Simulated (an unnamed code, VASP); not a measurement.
**Cross-check of LuBrO between VASP and the unnamed code**

One calculation is typed for both programs; each brings its own data sets. How far apart do they land? The cell is taken from a series of runs on this material, whose earlier steps may have relaxed, scaled, displaced or heated it; both programs get it as it stands.

Method: plane waves, with VASP 6.6.1 beside it; HSE06, in the unnamed code.

### 1. Starting point

Symmetry: P4/nmm, No. 129, tetragonal system. The conventional cell has a = 3.765 Å, b = 3.765 Å, c = 9.954 Å, α = 90.00°, β = 90.00°, γ = 90.00°. Nearest to Lu lie 4 O at 2.18 Å and 5 Br at 3.12 to 3.85 Å and 8 Lu at 3.47 to 3.76 Å. Br has 5 Lu at 3.12 to 3.85 Å nearest. Nearest to O lie 4 Lu at 2.18 Å. Farther neighbours and most contacts between anions are not listed.

As a file:

```cif
data_structure
_symmetry_space_group_name_H-M 'P 1'
_symmetry_Int_Tables_number 1
_cell_length_a 3.7646
_cell_length_b 3.7646
_cell_length_c 9.9540
_cell_angle_alpha 90.000
_cell_angle_beta 90.000
_cell_angle_gamma 90.000
_cell_volume 141.07
loop_
_atom_site_label
_atom_site_type_symbol
_atom_site_fract_x
_atom_site_fract_y
_atom_site_fract_z
_atom_site_occupancy
Lu1 Lu 0.00000 0.50000 0.38858 1
Lu2 Lu 0.50000 0.00000 0.61142 1
Br3 Br 0.50000 0.00000 0.22455 1
Br4 Br 0.00000 0.50000 0.77545 1
O5 O 0.00000 0.00000 0.50000 1
O6 O 0.50000 0.50000 0.50000 1
```

### 2. VASP: single point, HSE06

With cell and atoms fixed, the geometry can't cause a difference; cores, projectors, grids and the points listed under the comparison can.

Lines of VASP's logs that name or quote its potential files are left out.

The run reads the wave functions of an earlier VASP run, which isn't shown here.

The input, INCAR:

```
SYSTEM = LuBrO
PREC = Accurate
ENCUT = 520
EDIFF = 1E-06
NELM = 100
ISMEAR = 0
SIGMA = 0.01
LREAL = .FALSE.
ALGO = Normal
LHFCALC = .TRUE.
AEXX = 0.25
GGA = PE
HFSCREEN = 0.208
LASPH = .TRUE.
NBANDS = 28
PRECFOCK = Fast
LORBIT = 11
LWAVE = .FALSE.
LCHARG = .FALSE.
ISIF = 2
```

The input, POSCAR:

```
LuBrO
1.0
    3.7646000000      0.0000000000      0.0000000000
    0.0000000000      3.7646000000      0.0000000000
    0.0000000000      0.0000000000      9.9540000000
Lu Br O
2 2 2
Direct
    0.0000000000      0.5000000000      0.3885797629
    0.5000000000      0.0000000000      0.6114202371
    0.5000000000      0.0000000000      0.2245546715
    0.0000000000      0.5000000000      0.7754453285
    0.0000000000      0.0000000000      0.5000000000
    0.5000000000      0.5000000000      0.5000000000
```

The input, KPOINTS:

```
Automatic mesh
0
Gamma
3 3 2
0 0 0
```

The projector-augmented-wave data sets are Lu_3, Br and O (PBE family, release 64).

Launch:

```sh
export OMP_NUM_THREADS=3
mpirun -np 1 vasp_std
```

Numbers of over 12 decimals in the logs are rounded to 6 here.

Output:

```text
[banner, memory and clock lines left out]
running    1 mpi-ranks, on    1 nodes
 distrk:  each k-point on    1 cores,    1 groups
 distr:  one band on    1 cores,    1 groups
 Offloading initialized ...    1 GPUs detected
 POSCAR found type information on POSCAR LuBrO
 POSCAR found :  3 types and       6 ions
 LDA part: xc-table for (Slater+PW92), standard interpolation
 found WAVECAR, reading the header
 POSCAR, INCAR and KPOINTS ok, starting setup
 FFT: planning ... GRIDC
 FFT: planning ... GRID_SOFT
 FFT: planning ... GRID
 reading WAVECAR
 the WAVECAR file was read successfully
 initial charge from wavefunction
 entering main loop
       N       E                     dE             d eps       ncg     rms          rms(c)
DAV:   1    -0.905369403998E+02   -0.90537E+02   -0.43318E+02   612   0.170E+01    0.208E+01
DAV:   2    -0.599339757344E+02    0.30603E+02   -0.41968E+02   584   0.560E+01    0.818E+00
DAV:   3    -0.458851711736E+02    0.14049E+02   -0.25073E+02   600   0.442E+01    0.863E+00
DAV:   4    -0.526214544535E+02   -0.67363E+01   -0.57784E+01   540   0.513E+00    0.822E+00
DAV:   5    -0.543933807088E+02   -0.17719E+01   -0.19364E+02   632   0.281E+01    0.756E+00
DAV:   6    -0.470941523432E+02    0.72992E+01   -0.10506E+02   592   0.213E+01    0.853E+00
DAV:   7    -0.524312496700E+02   -0.53371E+01   -0.52738E+01   620   0.414E+00    0.301E+00
DAV:   8    -0.470619267797E+02    0.53693E+01   -0.87352E+01   612   0.201E+01    0.514E+00
DAV:   9    -0.478048415690E+02   -0.74291E+00   -0.65276E+00   616   0.160E+00    0.226E+00
DAV:  10    -0.470004748334E+02    0.80437E+00   -0.43723E+01   596   0.781E+00    0.241E+00
DAV:  11    -0.581675880919E+02   -0.11167E+02   -0.11138E+02   608   0.131E+00    0.128E+00
DAV:  12    -0.471115360979E+02    0.11056E+02   -0.36761E+01   608   0.477E+00    0.145E+00
DAV:  13    -0.471200284494E+02   -0.84924E-02   -0.28469E-03   632   0.518E-01    0.865E-01
DAV:  14    -0.582827540784E+02   -0.11163E+02   -0.11153E+02   584   0.355E-01    0.274E+00
[...]
DAV:  32    -0.471202990855E+02   -0.83278E-04   -0.23975E-04   572   0.133E-01    0.373E-01
DAV:  33    -0.471203320879E+02   -0.33002E-04   -0.96673E-05   584   0.750E-02    0.226E-01
DAV:  34    -0.471203521187E+02   -0.20031E-04   -0.39405E-05   592   0.513E-02    0.139E-01
DAV:  35    -0.471203613933E+02   -0.92746E-05   -0.19575E-05   464   0.399E-02    0.858E-02
DAV:  36    -0.471203665554E+02   -0.51621E-05   -0.12466E-05   472   0.357E-02    0.534E-02
DAV:  37    -0.471203696434E+02   -0.30880E-05   -0.72680E-06   440   0.359E-02    0.335E-02
DAV:  38    -0.471203713486E+02   -0.17052E-05   -0.40865E-06   448   0.273E-02    0.211E-02
DAV:  39    -0.471203721922E+02   -0.84354E-06   -0.32526E-06   408   0.285E-02
   1 F= -.47120372E+02 E0= -.47120372E+02  d E =-.144428E-52
```

Hardware: 1 × NVIDIA H100 80GB HBM3 (shared with other runs) with 1 MPI rank × 3 threads of AMD EPYC 7R13 (Zen 3), shared host.

OUTCAR, selected parts (step 2):

```text
ion  position               nearest neighbor table
   1  0.000  0.500  0.389-   5 2.18   6 2.18   5 2.18   6 2.18   3 3.12   3 3.12   3 3.12   3 3.12
                             2 3.47   2 3.47   2 3.47   2 3.47
   2  0.500  0.000  0.611-   5 2.18   6 2.18   6 2.18   5 2.18   4 3.12   4 3.12   4 3.12   4 3.12
                             1 3.47   1 3.47   1 3.47   1 3.47
   3  0.500  0.000  0.225-   1 3.12   1 3.12   1 3.12   1 3.12
   4  0.000  0.500  0.775-   2 3.12   2 3.12   2 3.12   2 3.12
   5  0.000  0.000  0.500-   1 2.18   2 2.18   1 2.18   2 2.18
   6  0.500  0.500  0.500-   1 2.18   2 2.18   2 2.18   1 2.18

  LATTYP: Found a simple tetragonal cell.
 ALAT       =     3.7646000000
 C/A-ratio  =     2.6441056155

 Subroutine GETGRP returns: Found 16 space group operations
 (whereof  8 operations were pure point group operations)

The static configuration has the point symmetry D_2d.
 The point group associated with its full space group is D_4h.

 Found      6 irreducible k-points:

   k-points           NKPTS =      6   k-points in BZ     NKDIM =     18   number of bands    NBANDS=     28

   dimension x,y,z NGX =    28 NGY =   28 NGZ =   80
   dimension x,y,z NGXF=    56 NGYF=   56 NGZF=  160

   ENCUT  =  520.0 eV  38.22 Ry    6.18 a.u.   7.00  7.00 18.51*2*pi/ulx,y,z

   NELECT =      44.0000    total number of electrons

 k-points in reciprocal lattice and weights: Automatic mesh
   0.00000000  0.00000000  0.00000000       0.056
   0.33333333  0.00000000  0.00000000       0.222
   0.33333333  0.33333333  0.00000000       0.222
   0.00000000  0.00000000  0.50000000       0.056
   0.33333333  0.00000000  0.50000000       0.222
   0.33333333  0.33333333  0.50000000       0.222

  exchange ACFDT corr.  =         0.00000000  see jH, gK, PRB 81, 115126

 average (electrostatic) potential at core
       1 -28.9982       2 -29.0012       3 -60.4325       4 -60.4361       5 -66.9835
       6 -66.9837

 E-fermi :  -1.0264

 k-point     1 :       0.0000    0.0000    0.0000
  band No.  band energies     occupation
    ...
     18      -1.5970      2.00000
     19      -1.5970      2.00000
     20      -1.3167      2.00000
     21      -1.1333      2.00000
     22      -1.1333      2.00000
     23       4.5604      0.00000
     24       4.6370      0.00000
     25       5.8966      0.00000
     26       6.2907      0.00000
     27       6.8037      0.00000
    ...

 k-point     2 :       0.3333    0.0000    0.0000
  band No.  band energies     occupation
    ...
     18      -2.5370      2.00000
     19      -1.7337      2.00000
     20      -1.5418      2.00000
     21      -1.4588      2.00000
     22      -1.2291      2.00000
     23       5.8811      0.00000
     24       6.1111      0.00000
     25       6.4660      0.00000
     26       6.6660      0.00000
     27       6.8934      0.00000
    ...

 k-point     3 :       0.3333    0.3333    0.0000
  band No.  band energies     occupation
    ...
     18      -2.4560      2.00000
     19      -2.4287      2.00000
     20      -1.7452      2.00000
     21      -1.6303      2.00000
     22      -1.6224      2.00000
     23       5.2986      0.00000
     24       5.4002      0.00000
     25       6.8666      0.00000
     26       7.2584      0.00000
     27       7.6047      0.00000
    ...

  Total       -2.0372676     -2.0372676     -1.4093491      0.0000000     -0.0000000      0.0000000
  in kB      -23.1378686    -23.1378686    -16.0064068      0.0000000     -0.0000000      0.0000000
  external PRESSURE =     -20.7607147 kB  Pullay stress =       0.0000000 kB

  energy-cutoff  :      520.00
  volume of cell :      141.07
      direct lattice vectors                 reciprocal lattice vectors
     3.764600000  0.000000000  0.000000000     0.265632471  0.000000000  0.000000000
     0.000000000  3.764600000  0.000000000     0.000000000  0.265632471  0.000000000
     0.000000000  0.000000000  9.954000000     0.000000000  0.000000000  0.100462126

 POSITION                                       TOTAL-FORCE (eV/Angst)
 -----------------------------------------------------------------------------------
      0.00000      1.88230      3.86792         0.000000     -0.000000      0.843410
      1.88230      0.00000      6.08608         0.000000      0.000000     -0.843410
      1.88230      0.00000      2.23522         0.000000      0.000000     -0.095742
      0.00000      1.88230      7.71878         0.000000     -0.000000      0.095742
      0.00000      0.00000      4.97700         0.000000      0.000000     -0.000000
      1.88230      1.88230      4.97700         0.000000      0.000000     -0.000000
 -----------------------------------------------------------------------------------
    total drift:                                0.000122     -0.000326     -0.027348

  FREE ENERGIE OF THE ION-ELECTRON SYSTEM (eV)
  ---------------------------------------------------
  free  energy   TOTEN  =       -47.1203721922 eV

  energy  without entropy=      -47.1203721922  energy(sigma->0) =      -47.12037219

 total charge
# of ion       s       p       d       tot
------------------------------------------
    1        0.342   6.665   1.056   8.064
    2        0.342   6.665   1.056   8.064
    3        1.599   3.327   0.007   4.933
    4        1.599   3.327   0.007   4.933
    5        1.562   3.576   0.000   5.138
    6        1.562   3.576   0.000   5.138
--------------------------------------------------
tot          7.006  27.135   2.127  36.268

[... 3 further parts left out ...]
```

The data set Lu_3 holds the 4f electrons frozen in the core, so no f bands or f moments appear.

(Continued in part 2 of 2.)

[Lines on the potential files, build, host, timing and source positions are cut from VASP's logs without a mark.]

[Logs are printed without paths, hosts, clocks, repeated set-up lines and the standing remarks that a program may print on its own settings, such as how far it seeks lower states.]

[Hosts, paths, dates, database ids (printed as entryN), source tags and the programs' standing remarks are cut or masked in the printed files.]

[VASP runs that did not converge can be left out without a line of their own.]
